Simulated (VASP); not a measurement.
# A VASP study of YCo2Ge2 (PBEsol): structure first, properties next, part 2 of 2

What structure and properties does PBEsol give YCo2Ge2, and how near are they to the measured ones? The start is a computed cell from the Materials Project.

VASP 6.6.1, plane waves and PAW; the level of theory is named at each step.

Still holding for the runs below: This run allows spin, but its moments start at zero, where symmetry between the spins tends to hold them, although Co can carry a moment. Its electron count is odd, so without a moment it is a metal by construction.

So far. Step 9 (Relaxing cell and atoms (PBEsol)): It ends with a largest force of 0.007 eV/Å and a pressure of -0.06 GPa. Step 10 (Second relaxation): It ends with a largest force of 0.008 eV/Å and a pressure of -0.06 GPa. The volume moved by under 0.01 %: the run met its threshold at the first step. The relaxed cell has a = 3.904, c = 9.984 Å (conventional setting).

## Step 11: Density, ELF and potential (PBEsol)

The relaxed cell gets a fresh self-consistent run, on a basis set for its own volume, to fix the density and to check the remaining stress.

Contents of INCAR:

```
SYSTEM = YCo2Ge2
PREC = Accurate
ENCUT = 410
EDIFF = 1E-06
NELM = 100
ISMEAR = 1
SIGMA = 0.2
LREAL = .FALSE.
ALGO = Normal
GGA = PS
NBANDS = 37
ISPIN = 2
MAGMOM = 0 0 0 -0 -0
LASPH = .TRUE.
LMAXMIX = 4
LORBIT = 11
LWAVE = .FALSE.
LCHARG = .TRUE.
ISIF = 2
LELF = .TRUE.
LVHAR = .TRUE.
```

Contents of POSCAR:

```
YCo2Ge2
1.0
    0.0000000000     -3.9036870610      0.0000000000
   -3.9036870610      0.0000000000      0.0000000000
    1.9518435305     -1.9518435305     -4.9920580502
Y Co Ge
1 2 2
Direct
    0.0000000000      0.0000000000      0.0000000000
    0.7500000000      0.7500000000      0.5000000000
    0.2500000000      0.2500000000      0.5000000000
    0.6276616276      0.3723383724      0.7446767447
    0.3723383724      0.6276616276      0.2553232553
```

Contents of KPOINTS:

```
Automatic mesh
0
Gamma
6 6 6
0 0 0
```

PAW data sets: Y_sv, Co and Ge_d (PBE family, release 64).

On the command line:

```console
mpirun -np 8 vasp_std
```

The job ended after 21 s (8 MPI ranks of AMD EPYC 9R45, shared host; peak memory 1 GiB; 2.2 min of CPU time).

With spin, VASP writes an ELF for each channel.

This step gave:

* SCF cycles: 16
* bands: 40
* pressure: -0.04445 GPa

Valence electrons inside each PAW sphere by angular momentum. Sphere charges, by row:

| atom | s (e) | p (e) | d (e) | f (e) | tot (e) |
| --- | --- | --- | --- | --- | --- |
| Y1 | 2.172 | 6.374 | 1.035 | 0.043 | 9.624 |
| Co2 | 0.434 | 0.529 | 7.46 | 0 | 8.423 |
| Co3 | 0.434 | 0.529 | 7.46 | 0 | 8.423 |
| Ge4 | 1.12 | 1.381 | 10.11 | 0 | 12.61 |
| Ge5 | 1.12 | 1.381 | 10.11 | 0 | 12.61 |

ELF of up spins in the ac plane of the conventional cell at fractional y = 0.000, with atoms of Y and Co and Ge within 0.2 Å of it. It is the smooth field of the valence electrons, not physical close to the nuclei.

Values, 24 rows by 14 columns, each cell a mean:
```
0.67 0.69 0.68 0.47 0.17 0.11 0.18 0.21 0.15 0.11 0.28 0.59 0.70 0.68
0.65 0.61 0.47 0.25 0.14 0.21 0.31 0.34 0.28 0.17 0.15 0.34 0.54 0.63
0.22 0.19 0.14 0.15 0.24 0.31 0.34 0.35 0.34 0.29 0.19 0.13 0.15 0.20
0.09 0.12 0.17 0.23 0.25 0.25 0.22 0.21 0.23 0.25 0.25 0.21 0.14 0.10
0.21 0.23 0.24 0.22 0.20 0.14 0.08 0.06 0.10 0.17 0.21 0.23 0.24 0.22
0.33 0.33 0.30 0.24 0.17 0.06 0.01 0.01 0.02 0.11 0.21 0.26 0.32 0.33
0.39 0.41 0.41 0.34 0.25 0.11 0.02 0.01 0.05 0.16 0.29 0.37 0.42 0.40
0.27 0.36 0.47 0.45 0.36 0.25 0.15 0.12 0.18 0.30 0.41 0.47 0.42 0.31
0.16 0.19 0.38 0.50 0.48 0.39 0.29 0.27 0.33 0.44 0.50 0.47 0.29 0.16
0.17 0.23 0.39 0.48 0.52 0.48 0.40 0.38 0.43 0.51 0.50 0.46 0.33 0.19
0.42 0.44 0.46 0.47 0.46 0.39 0.32 0.30 0.34 0.42 0.48 0.47 0.46 0.44
0.55 0.54 0.52 0.46 0.35 0.27 0.21 0.19 0.23 0.30 0.40 0.49 0.53 0.55
0.50 0.50 0.49 0.47 0.39 0.30 0.24 0.23 0.26 0.33 0.43 0.48 0.49 0.50
0.31 0.38 0.45 0.48 0.50 0.44 0.37 0.35 0.39 0.47 0.49 0.46 0.42 0.34
0.15 0.19 0.37 0.49 0.51 0.46 0.38 0.35 0.41 0.50 0.51 0.46 0.29 0.15
0.17 0.23 0.41 0.49 0.44 0.33 0.24 0.22 0.27 0.38 0.47 0.49 0.34 0.18
0.36 0.41 0.45 0.41 0.32 0.19 0.08 0.06 0.12 0.24 0.36 0.44 0.45 0.39
0.38 0.39 0.37 0.29 0.21 0.07 0.01 0.01 0.02 0.12 0.25 0.33 0.38 0.38
0.28 0.29 0.27 0.22 0.18 0.08 0.02 0.01 0.04 0.12 0.20 0.24 0.28 0.28
0.17 0.19 0.23 0.23 0.22 0.19 0.14 0.12 0.16 0.20 0.23 0.23 0.21 0.17
0.09 0.09 0.12 0.20 0.27 0.28 0.27 0.27 0.28 0.28 0.24 0.17 0.11 0.09
0.41 0.35 0.23 0.14 0.19 0.29 0.36 0.37 0.34 0.25 0.15 0.17 0.28 0.39
0.69 0.68 0.60 0.35 0.14 0.16 0.25 0.29 0.22 0.13 0.20 0.47 0.65 0.69
0.64 0.68 0.69 0.52 0.19 0.10 0.15 0.18 0.13 0.11 0.32 0.63 0.70 0.66
```
Columns run along a (3.9 Å), rows up along c (10.0 Å), edges of the conventional cell, whose origin can differ from the input's. Atoms in or near the plane, at fractional coordinates: Y at (0.00, 0.00), Co at (0.50, 0.75), Co at (0.50, 0.25), Ge at (0.00, 0.63), Ge at (0.00, 0.37).

Valence density in the ac plane of the conventional cell at fractional y = 0.000, with atoms of Y and Co and Ge within 0.2 Å of it. It is the smooth field of the valence electrons, not physical close to the nuclei.

Ten steps, logarithmic in the rise over the least value, from '_' (0 e/Å³) to '@' (16 e/Å³), each cell a mean:
```
****++--..__________::==++**
++==--..____________..::==++
......______....________....
________....::::::....______
______..::==****++--....____
........==**%%%%##++::......
--::::::--**######++--::::--
##**==::::--==++==--::--++##
@@@@**--::..........::==##@@
@@%%**::....______..::==##%%
++==::....__________..::--++
::::....______________....::
--::....______________..::::
##**==::..__________..::++**
@@%%**--............::==##@@
@@%%**--::::::::::::::==##@@
**++--::--==****++==::::==++
::....::==**%%%%##++--::....
____....--**######++::..____
______..::--==++==::..______
__________..........________
--::....______________..::--
**++==::____________..--++**
##**++--..__________::==**##
```
Columns run along a (3.9 Å), rows up along c (10.0 Å), edges of the conventional cell, whose origin can differ from the input's. Atoms in or near the plane, at fractional coordinates: Y at (0.00, 0.00), Co at (0.50, 0.75), Co at (0.50, 0.25), Ge at (0.00, 0.63), Ge at (0.00, 0.37).

Electrostatic potential energy in the ac plane of the conventional cell at fractional y = 0.000, with atoms of Y and Co and Ge within 0.2 Å of it. With pseudopotentials it is smooth inside the atoms' cores, unlike the true potential.

Ten even steps from '0' (-66 eV) to '9' (2 eV), each cell a mean:
```
66778999998766
77789999998877
88999999999988
99999988999999
99998632479999
99997200048999
78887300158987
34688765788753
01379999998521
12479999999631
56799999999875
89999999999998
78999999999988
34689999999753
01479999998531
12479988998631
45788632478865
89997200048999
99997300158999
99999865789999
99999999999999
78899999999887
66789999998776
56678999998766
```
Columns run along a (3.9 Å; values clipped at the 3rd and 97th percentile), rows up along c (10.0 Å), edges of the conventional cell, whose origin can differ from the input's. Atoms in or near the plane, at fractional coordinates: Y at (0.00, 0.00), Co at (0.50, 0.75), Co at (0.50, 0.25), Ge at (0.00, 0.63), Ge at (0.00, 0.37).

In this run the pressure is -0.04 GPa, small enough to go on.

## Step 12: Band structure (PBEsol)

Levels along the symmetry lines show where the bands peak and cross; KPOINTS_OPT computes them in the converged potential.

Edit INCAR of step 11 so:

```diff
@@ -10,3 +10,3 @@
 GGA = PS
-NBANDS = 37
+NBANDS = 46
 ISPIN = 2
@@ -17,5 +17,3 @@
 LWAVE = .FALSE.
-LCHARG = .TRUE.
-ISIF = 2
-LELF = .TRUE.
-LVHAR = .TRUE.
+LCHARG = .FALSE.
+KPAR = 8
```

POSCAR is that of step 11.

KPOINTS is that of step 11.

Contents of KPOINTS_OPT:

```
Line mode
16
Line-mode
Reciprocal
  0.00000000   0.00000000   0.00000000 GAMMA
 -0.50000000  -0.50000000   0.00000000 X

 -0.50000000  -0.50000000   0.00000000 X
 -0.42356351  -0.57643649   0.07643649 Y

 -0.42356351  -0.57643649   0.07643649 Y
  0.00000000  -0.57643649   0.28821825 S

  0.00000000  -0.57643649   0.28821825 S
  0.00000000   0.00000000   0.00000000 GAMMA

  0.00000000   0.00000000   0.00000000 GAMMA
  0.00000000   0.00000000  -0.50000000 Z

  0.00000000   0.00000000  -0.50000000 Z
  0.00000000  -0.42356351  -0.28821825 S1

  0.00000000  -0.42356351  -0.28821825 S1
  0.00000000  -0.50000000   0.00000000 N

  0.00000000  -0.50000000   0.00000000 N
 -0.50000000  -0.50000000  -0.25000000 P

 -0.50000000  -0.50000000  -0.25000000 P
 -0.42356351  -0.42356351  -0.50000000 Y1

 -0.42356351  -0.42356351  -0.50000000 Y1
  0.00000000   0.00000000  -0.50000000 Z

 -0.50000000  -0.50000000   0.00000000 X
 -0.50000000  -0.50000000  -0.25000000 P
```

On the command line:

```console
mpirun -np 8 vasp_std
```

The job ended after 70 s (8 MPI ranks; peak memory 2.9 GiB; 7.4 min of CPU time).

Spin-orbit coupling is off here; it would split degenerate levels. The cell is typed on its shortest vectors, so the axes of tensors and the coordinates of k-points follow the printed cell and not the standard setting.

This step gave:

| Item | Value |
| --- | --- |
| SCF cycles | 15 |
| bands | 46 |
| pressure | -0.1613 GPa |

Both spin channels agree. Electronic bands along the path, in eV, zero at the Fermi level; # counts the bands kept:

| point | #11 | #12 | #13 | #14 | #15 | #16 | #17 | #18 |
| --- | --- | --- | --- | --- | --- | --- | --- | --- |
| Γ | -0.82 | -0.82 | -0.71 | -0.54 | -0.18 | 2.40 | 2.40 | 3.01 |
| 0.47 of the way | -1.09 | -1.06 | -1.05 | -0.54 | 0.21 | 0.26 | 3.72 | 3.81 |
| X | -1.24 | -1.08 | -0.94 | -0.92 | 0.17 | 0.26 | 2.64 | 4.09 |
| 0.47 of the way | -1.27 | -1.04 | -0.94 | -0.85 | 0.17 | 0.28 | 2.62 | 4.04 |
| Y | -1.31 | -0.95 | -0.93 | -0.67 | 0.17 | 0.35 | 2.57 | 3.85 |
| 0.53 of the way | -1.33 | -1.13 | -0.45 | -0.08 | 0.50 | 1.28 | 2.82 | 2.84 |
| S | -1.48 | -1.37 | 0.17 | 0.17 | 0.22 | 2.20 | 2.68 | 3.57 |
| 0.47 of the way | -1.25 | -1.14 | -0.85 | -0.51 | 0.60 | 0.85 | 2.62 | 3.58 |
| Γ | -0.82 | -0.82 | -0.71 | -0.54 | -0.18 | 2.40 | 2.40 | 3.01 |
| 0.47 of the way | -0.70 | -0.65 | -0.65 | -0.18 | 0.22 | 2.69 | 2.69 | 2.97 |
| Z | -0.40 | -0.40 | -0.18 | 0.02 | 0.81 | 2.86 | 2.86 | 2.91 |
| 0.47 of the way | -0.89 | -0.87 | 0.21 | 0.71 | 1.37 | 1.66 | 2.83 | 2.98 |
| S1 | -1.48 | -1.37 | 0.17 | 0.17 | 0.22 | 2.20 | 2.68 | 3.57 |
| 0.47 of the way | -1.47 | -1.40 | -0.57 | 0.15 | 0.78 | 2.12 | 2.60 | 3.48 |
| N | -1.49 | -1.26 | -1.01 | 0.11 | 1.34 | 1.68 | 2.79 | 3.02 |
| 0.47 of the way | -1.26 | -1.26 | -0.88 | -0.26 | 0.72 | 0.74 | 1.96 | 4.26 |
| P | -1.16 | -1.16 | -0.93 | -0.92 | 0.22 | 0.22 | 2.10 | 4.59 |
| 0.47 of the way | -1.24 | -1.08 | -0.94 | -0.86 | 0.19 | 0.27 | 2.29 | 4.46 |
| Y1 | -1.31 | -0.95 | -0.93 | -0.67 | 0.17 | 0.35 | 2.57 | 3.85 |
| 0.47 of the way | -1.08 | -1.01 | 0.16 | 0.64 | 0.90 | 1.98 | 2.11 | 2.45 |
| Z | -0.40 | -0.40 | -0.18 | 0.02 | 0.81 | 2.86 | 2.86 | 2.91 |
| jump to X | -1.24 | -1.08 | -0.94 | -0.92 | 0.17 | 0.26 | 2.64 | 4.09 |
| 0.53 of the way | -1.22 | -1.10 | -0.94 | -0.92 | 0.19 | 0.24 | 2.29 | 4.50 |
| P | -1.16 | -1.16 | -0.93 | -0.92 | 0.22 | 0.22 | 2.10 | 4.59 |

Of the projections kept (Y, Co, Ge), the largest for each band there; the rest of the weight can lie on other orbitals:

| point | #11 | #12 | #13 | #14 | #15 | #16 | #17 | #18 |
| --- | --- | --- | --- | --- | --- | --- | --- | --- |
| Γ | Co 0.80 | Co 0.80 | Co 0.98 | Y 0.82 | Co 1.00 | Co 0.43 | Co 0.43 | Y 0.93 |
| X | Co 0.82 | Co 0.85 | Co 0.98 | Co 0.98 | Co 0.93 | Co 0.93 | Ge 0.53 | Y 0.72 |
| Y | Co 0.92 | Co 0.98 | Co 0.82 | Co 0.87 | Co 0.93 | Co 0.89 | Ge 0.47 | Y 0.74 |
| S | Co 0.94 | Co 0.97 | Co 0.74 | Co 0.61 | Co 0.66 | Y 0.52 | Y 0.60 | Y 0.45 |
| Γ | Co 0.80 | Co 0.80 | Co 0.98 | Y 0.82 | Co 1.00 | Co 0.43 | Co 0.43 | Y 0.93 |
| Z | Co 0.82 | Co 0.82 | Co 1.00 | Y 0.47 | Co 0.62 | Y 0.57 | Y 0.57 | Y 0.95 |

There is no gap at this level.

## Step 13: Density of states (PBEsol)

Here the states are counted by energy and projected on the atoms. The mesh is finer than in the run before.

Edit INCAR of step 12 so:

```diff
@@ -5,3 +5,3 @@
 NELM = 100
-ISMEAR = 1
+ISMEAR = -5
 SIGMA = 0.2
@@ -19 +19,2 @@
 KPAR = 8
+NEDOS = 2001
```

POSCAR is that of step 12.

Contents of KPOINTS:

```
Automatic mesh
0
Gamma
9 9 9
0 0 0
```

On the command line:

```console
mpirun -np 8 vasp_std
```

It took 49 s on 8 MPI ranks; peak memory 3.4 GiB; 5.2 min of CPU time.

With tetrahedra the forces and stress of a metal are not exact derivatives of the energy.

This step gave:

| Item | Value |
| --- | --- |
| SCF cycles | 17 |
| irreducible k-points | 75 |
| Fermi energy | 7.729 eV |
| pressure | -0.04866 GPa |
| DOS at the Fermi level | 2.992 states/eV/cell |

The density of states has structure finer than the step of the table below, so its rows give means over 1 eV, whole bins alone (the curve runs from -12.0 to 4.97 eV). Peaks (eV: height): total -3.0: 7.60, -2.4: 10.5, -2.0: 9.56, -1.3: 11.4; Co d -2.4: 6.85, -2.0: 6.54, -1.3: 9.75, 0.3: 4.32; Ge p -5.1: 0.773, -3.4: 1.25, -3.0: 1.61, -2.6: 1.04; Y d -3.0: 0.429, -2.4: 0.406, 0.3: 0.658, 3.9: 2.13; Co p -3.5: 0.337, -3.0: 0.389, -2.6: 0.443, -2.0: 0.420.

States under -12.0 eV and over 5.0 eV are left out; both spin channels agree and are summed. Density of states against energy, zero at the Fermi level; means over each step; 7 of 9 lines; values in states/eV/cell:

| energy (eV) | total | Co d | Ge p | Y d | Co p | Y p | Co s |
| --- | --- | --- | --- | --- | --- | --- | --- |
| -11 | 0.593 | 0.00674 | 0.00582 | 0.00184 | 0.0125 | 0.0131 | 0.0707 |
| -10 | 1.48 | 0.0466 | 0.0197 | 0.0240 | 0.0591 | 0.0448 | 0.0815 |
| -9 | 0.894 | 0.0467 | 0.0336 | 0.0174 | 0.0536 | 0.0122 | 0.0949 |
| -8 | 1.01 | 0.0877 | 0.0341 | 0.0167 | 0.0858 | 0.00542 | 0.0445 |
| -7 | 0 | 0 | 0 | 0 | 0 | 0 | 0 |
| -6 | 0.0663 | 0.00646 | 0.0172 | 0.00243 | 0.00229 | 7.1e-4 | 0.00797 |
| -5 | 2.36 | 0.392 | 0.566 | 0.0743 | 0.0820 | 0.0574 | 0.302 |
| -4 | 2.03 | 0.588 | 0.472 | 0.0621 | 0.0991 | 0.0663 | 0.122 |
| -3 | 5.45 | 2.53 | 0.986 | 0.256 | 0.271 | 0.150 | 0.0747 |
| -2 | 6.56 | 4.61 | 0.411 | 0.195 | 0.208 | 0.106 | 0.0125 |
| -1 | 7.15 | 5.87 | 0.131 | 0.223 | 0.120 | 0.0498 | 0.0245 |
| 0 | 3.65 | 2.21 | 0.203 | 0.413 | 0.109 | 0.0670 | 0.0410 |
| 1 | 2.04 | 0.923 | 0.173 | 0.383 | 0.0993 | 0.0180 | 0.0226 |
| 2 | 1.46 | 0.398 | 0.149 | 0.393 | 0.0634 | 0.0156 | 0.0258 |
| 3 | 2.37 | 0.448 | 0.206 | 0.892 | 0.0798 | 0.0291 | 0.0450 |
| 4 | 3.93 | 0.471 | 0.271 | 1.85 | 0.103 | 0.0628 | 0.106 |

The finer mesh and the other smearing move the Fermi level by -0.04 eV from the 6×6×6 run, a small shift, which tests the Fermi level alone. Of the states within 0.3 eV of the Fermi level, the largest shares in the PAW spheres are Co d 61 %, Y d 11 % and Ge p 5 %. The rest lies in smaller channels or between the spheres.

## Step 14: Independent-particle dielectric function (PBEsol)

LOPTICS sums transitions from filled to empty bands. NBANDS is raised for it.

Edit INCAR of step 13 so:

```diff
@@ -5,3 +5,3 @@
 NELM = 100
-ISMEAR = -5
+ISMEAR = 1
 SIGMA = 0.2
@@ -10,3 +10,3 @@
 GGA = PS
-NBANDS = 46
+NBANDS = 68
 ISPIN = 2
@@ -19,2 +19,4 @@
 KPAR = 8
-NEDOS = 2001
+LOPTICS = .TRUE.
+NEDOS = 1500
+CSHIFT = 0.1
```

POSCAR is that of step 13.

KPOINTS is that of step 13.

On the command line:

```console
mpirun -np 8 vasp_std
```

Elapsed: 63 s, on 8 MPI ranks; peak memory 7.8 GiB.

These are independent-particle spectra without excitons or local fields, and fine structure depends on the mesh and on CSHIFT. The intraband (Drude) part is not in this spectrum.

Numbers from this step:

```yaml
scf_cycles: 14
bands: 68
energy_at_zero_smearing: -35.60 eV
fermi_energy: 7.752 eV
pressure: 0.1266 GPa
```

The imaginary dielectric function has structure finer than the step of the table below, so its rows give means over 1 eV, whole bins alone (the curve runs from 0 to 25.0 eV). Peaks (eV: height): xx 0.7: 41.0; zz 0.5: 75.1, 2.7: 19.4.

Table of imaginary dielectric function by photon energy; means over each step:

| photon energy (eV) | xx | zz |
| --- | --- | --- |
| 1 | 32.3 | 23.7 |
| 2 | 15.9 | 9.17 |
| 3 | 10.2 | 15.3 |
| 4 | 9.03 | 9.51 |
| 5 | 9.14 | 9.34 |
| 6 | 8.75 | 10.3 |
| 7 | 7.88 | 8.39 |
| 8 | 6.84 | 4.63 |
| 9 | 3.63 | 3.38 |
| 10 | 2.56 | 2.04 |
| 11 | 1.96 | 1.69 |
| 12 | 1.48 | 1.30 |
| 13 | 1.28 | 0.956 |
| 14 | 1.08 | 0.926 |
| 15 | 0.805 | 0.814 |
| 16 | 0.609 | 0.631 |
| 17 | 0.567 | 0.554 |
| 18 | 0.554 | 0.467 |
| 19 | 0.464 | 0.458 |
| 20 | 0.368 | 0.375 |
| 21 | 0.285 | 0.321 |
| 22 | 0.354 | 0.328 |
| 23 | 0.696 | 0.620 |
| 24 | 0.573 | 0.643 |

Table of real dielectric function by photon energy:

| photon energy (eV) | xx | zz |
| --- | --- | --- |
| 0 | 83.3 | 97.0 |
| 1 | 12.3 | -2.79 |
| 2 | 1.53 | 14.1 |
| 3 | 2.85 | 2.76 |
| 4 | 3.32 | 2.96 |
| 5 | 2.69 | 2.16 |
| 6 | 0.176 | 0.766 |
| 7 | 0.337 | -3.12 |
| 8 | -3.11 | -3.21 |
| 9 | -3.00 | -3.35 |
| 10 | -2.25 | -2.17 |
| 11 | -1.66 | -1.22 |
| 12 | -1.29 | -1.14 |
| 13 | -0.788 | -0.708 |
| 14 | -0.653 | -0.482 |
| 15 | -0.570 | -0.360 |
| 16 | -0.238 | -0.125 |
| 17 | -0.00727 | -0.00346 |
| 18 | 0.109 | 0.184 |
| 19 | 0.182 | 0.301 |
| 20 | 0.306 | 0.410 |
| 21 | 0.486 | 0.534 |
| 22 | 0.875 | 0.820 |
| 23 | 0.648 | 0.766 |
| 24 | 0.806 | 0.922 |

## Step 15: What came out

| Property | Result |
| --- | --- |
| relaxed volume | 15.21 Å³/atom |
| relaxed conventional cell a, b, c | 3.904, 3.904, 9.984 Å |
| space group after relaxing, within 0.02 Å | I4/mmm (No. 139) |
| moment of the cell | 0 μB |
| band gap | none, a metal |
| DOS at the Fermi level | 2.99 states/eV/cell |

What this shows: With PBEsol, YCo2Ge2 relaxes to 15.21 Å³/atom in space group I4/mmm (held by the symmetry of the run) and comes out as a metal. Band structure (PBEsol): Of the bands kept, 3 cross the Fermi level on this path. Spin-orbit coupling is left out; it would split some degenerate bands. The k-sampling is coarse for a metal, so the Fermi level, pressures and the shape of the cell carry errors. With an odd electron count and no spin the cell is a metal by construction. No search among competing phases was made, and a listed structure need not be the one stable at ambient conditions. All values are for a static lattice at zero temperature.

Calculation against experiment:

| quantity | measured | PBEsol, zero-moment start |
| --- | --- | --- |
| lattice constant a (Å) | 3.97 | 3.904 (-1.7 %) |
| lattice constant c (Å) | 10.06 | 9.984 (-0.8 %) |

Measured values from arxiv:1311.3321 (2013).

Verdict: The lattice constant a is off by -1.7 %. The lattice constant c is off by -0.8 %. The magnetic state of these runs (no moments) need not be that of the sample, so the match is not graded. Zero-point motion and thermal expansion (measured at up to 300 K) are not in the computed lattice constants.

[Lines on the potential files, build, host, timing and source positions are cut from VASP's logs without a mark.]

[Logs are printed without paths, hosts, clocks, repeated set-up lines and the standing remarks that a program may print on its own settings, such as how far it seeks lower states.]

[Hosts, paths, dates, database ids (printed as entryN), source tags and the programs' standing remarks are cut or masked in the printed files.]

[A measured line is paired with the nearest computed mode of its activity, which favours agreement.]

[In band tables of VASP the shares of atoms and orbitals are scaled to a sum of 1 inside the atoms' spheres.]
